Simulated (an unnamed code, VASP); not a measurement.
**Cross-check of SiGeO4 (amorphous 50SiO2-50GeO2 (mol %)) between VASP and the unnamed code**

Aim: how closely do two programs agree when they are given the same cell, functional and k mesh? Of the first pair: The structure shown is the start of the unnamed-code relaxation below; VASP solves that cell, so the two are compared at the walk's first step.

Main program and level: unnamed code; plane waves, with VASP 6.6.1 beside it; PBE.

## (1) The starting structure

The cell holds 96 atoms: 16 Si, 16 Ge and 64 O. Its edges and angles: a = 11.415 Å, b = 11.415 Å, c = 11.415 Å, α = 90.0°, β = 90.0°, γ = 90.0°. As first built, before any earlier steps moved the atoms or strained the cell (in the runner's words): 96 atoms (16 Si, 16 Ge, 64 O) placed at random at 2.94 g/cm^3, melted at 5000 K for 10 ps at fixed volume with the Morse and Coulomb pair potential with partial charges (Pedone, Malavasi, Menziani, Cormack and Segre, J. Phys. Chem. B 110, 11780 (2006)). Quenched from 5000 K to 300 K at 50 K/ps and fixed volume, held 5 ps, then minimised at fixed cell.

## (2) the unnamed code: relaxation, PBE

The unnamed code runs on its default PAW (the set named soft_2) files.

The two programs are compared at the cell with which this relaxation starts, whose forces are those of its first step.

File input.yaml:

```yaml
crystal:
  lattice:
    - [11.4145, 0.0, 0.0]
    - [0.0, 11.4145, 0.0]
    - [0.0, 0.0, 11.4145]
  atoms:
    - { symbol: Si, position: [0.49962, 0.22648, 0.65695] }
    - { symbol: Si, position: [0.46747, 0.15052, 0.9124] }
    - { symbol: Si, position: [0.82518, 0.11087, 0.70457] }
    - { symbol: Si, position: [0.21719, 0.97138, 0.22053] }
    - { symbol: Si, position: [0.71258, 0.88121, 0.73457] }
    - { symbol: Si, position: [0.07932, 0.84512, 0.43162] }
    - { symbol: Si, position: [0.44667, 0.61621, 0.35808] }
    - { symbol: Si, position: [0.8068, 0.31227, 0.89741] }
    - { symbol: Si, position: [0.09478, 0.77724, 0.98578] }
    - { symbol: Si, position: [0.03797, 0.37127, 0.00115] }
    - { symbol: Si, position: [0.72309, 0.71407, 0.13801] }
    - { symbol: Si, position: [0.61276, 0.46768, 0.761] }
    - { symbol: Si, position: [0.07749, 0.4471, 0.63838] }
    - { symbol: Si, position: [0.86098, 0.32817, 0.53227] }
    - { symbol: Si, position: [0.85321, 0.90357, 0.97679] }
    - { symbol: Si, position: [0.52561, 0.52693, 0.10388] }
    - { symbol: Ge, position: [0.08159, 0.96483, 0.6852] }
    - { symbol: Ge, position: [0.68223, 0.52634, 0.50089] }
    - { symbol: Ge, position: [0.21124, 0.2047, 0.63538] }
    - { symbol: Ge, position: [0.06419, 0.22985, 0.37428] }
    - { symbol: Ge, position: [0.55755, 0.16108, 0.38108] }
    - { symbol: Ge, position: [0.64716, 0.26185, 0.11819] }
    - { symbol: Ge, position: [0.8103, 0.78068, 0.49645] }
    - { symbol: Ge, position: [0.30648, 0.24314, 0.26594] }
    - { symbol: Ge, position: [0.16566, 0.57935, 0.41016] }
    - { symbol: Ge, position: [0.57681, 0.86358, 0.34745] }
    - { symbol: Ge, position: [0.99736, 0.10349, 0.12002] }
    - { symbol: Ge, position: [0.1825, 0.68765, 0.76181] }
    - { symbol: Ge, position: [0.32083, 0.3724, 0.99748] }
    - { symbol: Ge, position: [0.48011, 0.71567, 0.81678] }
[... 60 atom lines left out ...]
    - { symbol: O, position: [0.70762, 0.40205, 0.84518] }
    - { symbol: O, position: [0.4321, 0.24009, 0.34455] }
    - { symbol: O, position: [0.47078, 0.57715, 0.22432] }
    - { symbol: O, position: [0.93782, 0.81925, 0.42627] }
    - { symbol: O, position: [0.53898, 0.57493, 0.81771] }
    - { symbol: O, position: [0.63033, 0.62243, 0.07726] }
kpoints:
  mp_grid: { grid: [1, 1, 1] }
hamiltonian:
  xc: pbe
scf:
  occupations: { method: fixed }
output:
  forces: true
relax:
  f_tol: 0.05
  max_steps: 150
  cell: {}
```

Run with:

```sh
> dft run input.yaml --threads 4 --pin off --max-ram 8192MiB --backend cpu --events-out ev --progress --plain --runs-dir out
```

Numbers of over 12 decimals in the logs are rounded to 6 here.

Output:

```text
Engine: dft, aarch64-unknown-linux-gnu
Pseudopotentials: kind: paw
Pseudopotential: Si, paw, valence charge 4, recommended cutoff 420 eV (normal), Si.paw
Pseudopotential: Ge, paw, valence charge 14, recommended cutoff 420 eV (normal), Ge.paw
Pseudopotential: O, paw, valence charge 6, recommended cutoff 420 eV (normal), O.paw
Functional definition: PBE
  parameter kappa = 0.804
  parameter beta = 0.066725
  exchange = pbe_x(kappa = kappa, mu = beta*pi^2/3)
  correlation = pbe_c(beta = beta)
Crystal: 96 atoms, lattice volume = 1487.204 Å³
Basis set: ecut = 420 eV, 28991 PW (Γ), exchange–correlation on 160×160×160 points (8 copies of the dense FFT grid, shifted against one another)
Bands: 432, of which v1, the nominal top of the filled ones, is band 336 counted from 1 (335 counted from 0)
Symmetry: 1 space group operations
Space group: P1 (ITA 1), of the structure as read, at distance tolerance 1.1e-4 Å
k-points: 1
Non-local potential: Si, projectors of the file, l = 0: 2, l = 1: 2, l = 2: 2
Non-local potential: Ge, projectors of the file, l = 0: 2, l = 1: 2, l = 2: 3, l = 3: 1
Non-local potential: O, projectors of the file, l = 0: 2, l = 1: 2, l = 2: 1
PAW form: soft (Blöchl's): semilocal exchange-correlation on the pseudo side does not see the compensation charge
PAW one-centre angular grid: Si, 110 points (default); XC on 64 Gauss nodes
PAW one-centre angular grid: Ge, 590 points (default); XC on 64 Gauss nodes
PAW one-centre angular grid: O, 110 points (default); XC on 64 Gauss nodes
Initial density: superposition of atomic densities (neutral atoms: chi_scale 0, normalization atom), corrected by the library's trained network
Initial wavefunctions: pseudopotential atomic-orbital guess
Functional: x = pbe(κ = 0.804, μ = 0.219515), c = pbe(β = 0.066725)
SCF iter   1: F=—  HF=-115244.822362 eV  |F-HF|=—  |Δ(HF+E_count)|=         —  Δρ=2.52e-3  dr2=1.12e-1  ethr=1.77e-3  ⟨swp⟩=4.0  Hψ=1454  notcnv=0  defer=94
preconditioner: auto → Resta (q_TF=auto, 2.390 Å⁻¹)  ε∞=2.7  [insulator: Δε(μ)=2.831 eV  Ē_g=19.382 eV  n_scr=340 (ndim 8)  ℏωp=25.0 eV  f_vac=0.264  ε∞_Penn≈2.7]
SCF iter   2: F=—  HF=-115244.813237 eV  |F-HF|=—  |Δ(HF+E_count)|=   9.12e-3  Δρ=1.26e-3  dr2=2.25e-2  ethr=1.67e-5  ⟨swp⟩=3.0  Hψ=630  notcnv=0  defer=94
SCF iter   3: F=—  HF=-115244.814211 eV  |F-HF|=—  |Δ(HF+E_count)|=   9.74e-4  Δρ=5.61e-4  dr2=5.04e-3  ethr=3.35e-6  ⟨swp⟩=2.0  Hψ=549  notcnv=0  defer=94
SCF iter   4: F=—  HF=-115244.813679 eV  |F-HF|=—  |Δ(HF+E_count)|=   5.32e-4  Δρ=1.58e-4  dr2=4.68e-4  ethr=7.50e-7  ⟨swp⟩=2.0  Hψ=549  notcnv=0  defer=94
SCF iter   5: F=—  HF=-115244.813673 eV  |F-HF|=—  |Δ(HF+E_count)|=   5.84e-6  Δρ=9.95e-5  dr2=1.23e-4  ethr=6.97e-8  ⟨swp⟩=2.0  Hψ=678  notcnv=0  defer=94
SCF iter   6: F=—  HF=-115244.813657 eV  |F-HF|=—  |Δ(HF+E_count)|=   1.62e-5  Δρ=2.43e-5  dr2=8.78e-6  ethr=1.84e-8  ⟨swp⟩=2.0  Hψ=678  notcnv=0  defer=93
SCF iter   7: F=—  HF=-115244.813619 eV  |F-HF|=—  |Δ(HF+E_count)|=   3.80e-5  Δρ=1.08e-5  dr2=1.68e-6  ethr=1.31e-9  ⟨swp⟩=2.0  Hψ=768  notcnv=0  defer=90
SCF iter   8: F=—  HF=-115244.813619 eV  |F-HF|=—  |Δ(HF+E_count)|=   1.90e-7  Δρ=4.23e-6  dr2=2.62e-7  ethr=2.50e-10  ⟨swp⟩=2.0  Hψ=678  notcnv=0  defer=90
SCF iter   9: F=-115244.813619 eV  HF=-115244.813619 eV  |F-HF|=2.34e-8  |Δ(HF+E_count)|=   5.77e-8  Δρ=1.70e-6  dr2=3.98e-8  ethr=1.49e-11  ⟨swp⟩=4.0  Hψ=1300  notcnv=0
SCF 1 converged in 9 iterations: F = -115244.813619 eV  dr2 = 3.98e-8
  greatest PAW one-centre occupation: 0.999 electrons in one spin orbital (limit 2), on the Ge atom at site 19 (counted from 0), in its partial waves of l = 2
relax step   1: F+E_penalty+E_count = -115244.81361892 eV  Δ(F+E_penalty+E_count) = +0.000e0 eV  max|allowed force component| = 2.416e0 eV/Å  Δτ_max = 0.0000 Å  P = +2.503 GPa  Ω = 1487.204 Å³  (9 SCF iters, dr2 threshold 1.00e-7 eV, accepted)
Crystal: 96 atoms, lattice volume = 1483.180 Å³
Basis set: ecut = 420 eV, 28923 PW (Γ), exchange–correlation on 160×160×160 points (8 copies of the dense FFT grid, shifted against one another)
Initial density: handed on by an earlier stage of this run
Initial wavefunctions: those handed on with the density
iter 1 solved again at ethr=1.24e-4 eV; its pass at ethr=3.10e-3 eV (dr2=8.35e-1 eV) is discarded
SCF iter   1: F=—  HF=-115248.129994 eV  |F-HF|=—  |Δ(HF+E_count)|=         —  Δρ=1.21e-2  dr2=8.39e-1  ethr=1.24e-4  ⟨swp⟩=1.0  Hψ=1413  notcnv=0  defer=94
preconditioner: auto → Resta (q_TF=auto, 2.391 Å⁻¹)  ε∞=2.7  [insulator: Δε(μ)=2.952 eV  Ē_g=19.361 eV  n_scr=346 (ndim 8)  ℏωp=25.0 eV  f_vac=0.261  ε∞_Penn≈2.7]
SCF iter   2: F=—  HF=-115247.955680 eV  |F-HF|=—  |Δ(HF+E_count)|=   1.74e-1  Δρ=5.74e-3  dr2=1.86e-1  ethr=1.24e-4  ⟨swp⟩=2.0  Hψ=659  notcnv=0  defer=94
[...]
atom  93  O      0.00210101    -0.00207086    -0.00472279
  atom  94  O     -0.00147041     0.00185877    -0.00007735
  atom  95  O     -0.00113031     0.00186277     0.00053782
  atom  96  O     -0.00030581     0.00271506     0.00030708
  max |Σ_I F_I| component: 3.99e-5 eV/Å
--- Stress (GPa, compression-positive) ---
       -0.036726      -0.000835      -0.010037
       -0.000835      -0.031420      -0.014109
       -0.010035      -0.014108       0.001485
  P = ⅓ Tr σ = -0.0222 GPa (-0.222 kbar)
--- Relaxed structure (12 steps of the walk, 12 accepted, 2 SCFs on fresh bases) ---
  F+E_penalty+E_count = -115252.23831533 eV   max|allowed force component| = 9.747e-3 eV/Å   (the final SCF, on the basis selected at the relaxed cell)
  cell:  # Å, volume = 1397.8797 Å³
    - [10.978863, -0.155945, -0.097103]
    - [-0.155945, 11.075800, -0.146137]
    - [-0.097103, -0.146137, 11.500874]
  atoms:
    - { symbol: Si, position: [0.495386, 0.235344, 0.640416] }
    - { symbol: Si, position: [0.454688, 0.154626, 0.894041] }
    - { symbol: Si, position: [0.827636, 0.118605, 0.685928] }
    - { symbol: Si, position: [0.223151, 0.962649, 0.221591] }
    - { symbol: Si, position: [0.719032, 0.886865, 0.731565] }
    - { symbol: Si, position: [0.103597, 0.842142, 0.437136] }
    - { symbol: Si, position: [0.458867, 0.610614, 0.377851] }
    - { symbol: Si, position: [0.802236, 0.310199, 0.899962] }
    - { symbol: Si, position: [0.095007, 0.756521, 0.983218] }
    - { symbol: Si, position: [0.032772, 0.361273, 0.020836] }
    - { symbol: Si, position: [0.717328, 0.708618, 0.137614] }
    - { symbol: Si, position: [0.615630, 0.474590, 0.767822] }
    - { symbol: Si, position: [0.082407, 0.460966, 0.625105] }
    - { symbol: Si, position: [0.856856, 0.336763, 0.516940] }
    - { symbol: Si, position: [0.850955, 0.892131, 0.978004] }
    - { symbol: Si, position: [0.531040, 0.508600, 0.131794] }
    - { symbol: Ge, position: [0.097065, 0.984560, 0.669437] }
    - { symbol: Ge, position: [0.675901, 0.537799, 0.528702] }
    - { symbol: Ge, position: [0.205240, 0.229740, 0.629038] }
    - { symbol: Ge, position: [0.052146, 0.235720, 0.370651] }
    - { symbol: Ge, position: [0.551449, 0.156789, 0.372119] }
    - { symbol: Ge, position: [0.642179, 0.232812, 0.107880] }
    - { symbol: Ge, position: [0.815914, 0.790514, 0.500218] }
    - { symbol: Ge, position: [0.301586, 0.229587, 0.266824] }
    - { symbol: Ge, position: [0.173617, 0.584635, 0.412386] }
    - { symbol: Ge, position: [0.587263, 0.863574, 0.349780] }
    - { symbol: Ge, position: [0.997335, 0.089114, 0.131920] }
    - { symbol: Ge, position: [0.176035, 0.705795, 0.758350] }
    - { symbol: Ge, position: [0.319161, 0.361171, 1.018942] }
    - { symbol: Ge, position: [0.479522, 0.724758, 0.815791] }
    - { symbol: Ge, position: [0.357380, 0.903037, -0.000932803] }
    - { symbol: Ge, position: [0.981946, 0.595410, 0.183829] }
    - { symbol: O, position: [0.766325, 0.643727, 0.454404] }
    - { symbol: O, position: [0.768804, 0.786388, 0.032486] }
    - { symbol: O, position: [-0.016523, 0.114617, 0.284192] }
    - { symbol: O, position: [0.170798, 0.403757, 0.985186] }
    - { symbol: O, position: [0.572124, 0.181929, 0.527103] }
    - { symbol: O, position: [0.580706, 0.373900, 0.127396] }
    - { symbol: O, position: [0.831701, 0.643242, 0.202186] }
    - { symbol: O, position: [0.937526, 0.424656, 0.607647] }
    - { symbol: O, position: [0.107389, 0.845880, 0.736801] }
    - { symbol: O, position: [0.778974, 0.259917, 0.032384] }
    - { symbol: O, position: [0.094404, 0.598965, 0.670404] }
    - { symbol: O, position: [0.833604, 0.204728, 0.573161] }
    - { symbol: O, position: [0.103969, 0.194268, 0.509977] }
    - { symbol: O, position: [0.152881, 0.458541, 0.499919] }
    - { symbol: O, position: [0.658695, 0.174525, 0.251412] }
    - { symbol: O, position: [0.038970, 0.221014, 0.060403] }
    - { symbol: O, position: [0.042939, 0.585435, 0.323790] }
    - { symbol: O, position: [0.952575, 0.042929, 0.697001] }
    - { symbol: O, position: [0.925755, 0.326068, 0.392513] }
    - { symbol: O, position: [0.777711, 0.921688, 0.859474] }
    - { symbol: O, position: [0.260628, 0.080884, 0.303643] }
    - { symbol: O, position: [0.174990, 0.725784, 0.487170] }
    - { symbol: O, position: [0.395899, 0.497852, 0.066096] }
    - { symbol: O, position: [0.115739, 0.647019, 0.888573] }
[...]
- { symbol: O, position: [0.939683, 0.371609, 0.908796] }
    - { symbol: O, position: [0.468190, 0.797213, 0.955839] }
    - { symbol: O, position: [0.699450, 0.409144, 0.865999] }
    - { symbol: O, position: [0.438049, 0.264490, 0.343314] }
    - { symbol: O, position: [0.527901, 0.554774, 0.266697] }
    - { symbol: O, position: [0.955261, 0.819764, 0.432042] }
    - { symbol: O, position: [0.524137, 0.572018, 0.829437] }
    - { symbol: O, position: [0.624705, 0.606609, 0.075564] }
```

Run time: 3.8 min. Hardware: 4 threads of Arm Neoverse V1, shared host; peak memory 1.9 GiB.

## (3) VASP: single point, PBE, start cell, pair 1

The same cell, functional and mesh now go to VASP, with its own data sets.

Lines of VASP's logs that name or quote its potential files are left out.

File INCAR:

```
SYSTEM = SiGeO4
PREC = Accurate
ENCUT = 520
EDIFF = 1E-06
NELM = 120
ISMEAR = 0
SIGMA = 0.01
LREAL = Auto
ALGO = Normal
GGA = PE
NBANDS = 408
LORBIT = 11
LWAVE = .FALSE.
LCHARG = .FALSE.
ISIF = 2
LASPH = .TRUE.
GGA_COMPAT = .FALSE.
EFERMI = MIDGAP
NCORE = 2
```

File POSCAR:

```
SiGeO4
1.0
   11.4145000000      0.0000000000      0.0000000000
    0.0000000000     11.4145000000      0.0000000000
    0.0000000000      0.0000000000     11.4145000000
Si Ge O
16 16 64
Direct
    0.4996189058      0.2264838583      0.6569538745
    0.4674668185      0.1505190766      0.9124008936
    0.8251785010      0.1108677559      0.7045687503
    0.2171886635      0.9713785098      0.2205265233
    0.7125761093      0.8812124929      0.7345656840
    0.0793201630      0.8451180516      0.4316176793
    0.4466687109      0.6162074554      0.3580796356
    0.8067983705      0.3122694818      0.8974111875
    0.0947829515      0.7772394761      0.9857812432
    0.0379692496      0.3712733803      0.0011476631
    0.7230890534      0.7140742039      0.1380086732
    0.6127557055      0.4676770774      0.7609969775
    0.0774891585      0.4470979894      0.6383810066
    0.8609838363      0.3281703097      0.5322703579
    0.8532130185      0.9035700206      0.9767926760
    0.5256121600      0.5269262780      0.1038766481
    0.0815892067      0.9648342021      0.6851986508
    0.6822287441      0.5263393053      0.5008892199
    0.2112400894      0.2046957817      0.6353760568
    0.0641902843      0.2298480004      0.3742783302
    0.5575539883      0.1610758246      0.3810767007
    0.6471593149      0.2618511542      0.1181917736
    0.8103026852      0.7806824653      0.4964475010
    0.3064786018      0.2431381138      0.2659424416
    0.1656577161      0.5793508257      0.4101625126
    0.5768101976      0.8635770292      0.3474528013
    0.9973630032      0.1034911735      0.1200227780
    0.1824959481      0.6876516711      0.7618117307
    0.3208287704      0.3724035218      0.9974768934
    0.4801086338      0.7156686670      0.8167769066
[... 60 atom lines left out ...]
    0.7076175041      0.4020500241      0.8451793771
    0.4320995225      0.2400893600      0.3445529809
    0.4707783959      0.5771518682      0.2243199439
    0.9378159359      0.8192474484      0.4262735994
    0.5389811205      0.5749266284      0.8177143107
    0.6303298436      0.6224276140      0.0772613781
```

File KPOINTS:

```
Automatic mesh
0
Gamma
1 1 1
0 0 0
```

The projector-augmented-wave data sets are Si, Ge_d and O (PBE family, release 64).

Run with:

```sh
> mpirun -np 8 vasp_gam
```

Output:

```text
[banner, memory and clock lines left out]
running    8 mpi-ranks, on    1 nodes
[...]
LDA part: xc-table for (Slater+PW92), standard interpolation
 POSCAR, INCAR and KPOINTS ok, starting setup
[...]
entering main loop
       N       E                     dE             d eps       ncg     rms          rms(c)
DAV:   1     0.205255084750E+05    0.20526E+05   -0.23301E+05  1104   0.343E+03
DAV:   2     0.391833215808E+04   -0.16607E+05   -0.15607E+05   912   0.105E+03
DAV:   3    -0.277978606871E+03   -0.41963E+04   -0.39827E+04   928   0.353E+02
DAV:   4    -0.756978118041E+03   -0.47900E+03   -0.47052E+03   952   0.141E+02
[...]
DAV:  17    -0.672429559825E+03    0.83991E-06   -0.76096E-05  1120   0.295E-02    0.776E-03
DAV:  18    -0.672429560186E+03   -0.36162E-06   -0.17011E-05   992   0.139E-02    0.743E-03
DAV:  19    -0.672429559671E+03    0.51534E-06   -0.15367E-06   616   0.785E-03
   1 F= -.67242956E+03 E0= -.67242956E+03  d E =0.000000E+00
```

Hardware: 8 MPI ranks of AMD EPYC 7R43 (Zen 3), shared host.

Parts of OUTCAR (step 3):

```text
  FREE ENERGIE OF THE ION-ELECTRON SYSTEM (eV)
  ---------------------------------------------------
  free  energy   TOTEN  =      -672.4295596709 eV

  energy  without entropy=     -672.4295596709  energy(sigma->0) =     -672.42955967
```

The run ends at a pressure of 2.26 GPa, with forces up to 2.4 eV/Å.

[end of part 1 of 2]

[Lines on the potential files, build, host, timing and source positions are cut from VASP's logs without a mark.]

[Logs are printed without paths, hosts, clocks, repeated set-up lines and the standing remarks that a program may print on its own settings, such as how far it seeks lower states.]

[Hosts, paths, dates, database ids (printed as entryN), source tags and the programs' standing remarks are cut or masked in the printed files.]

[VASP runs that did not converge can be left out without a line of their own.]
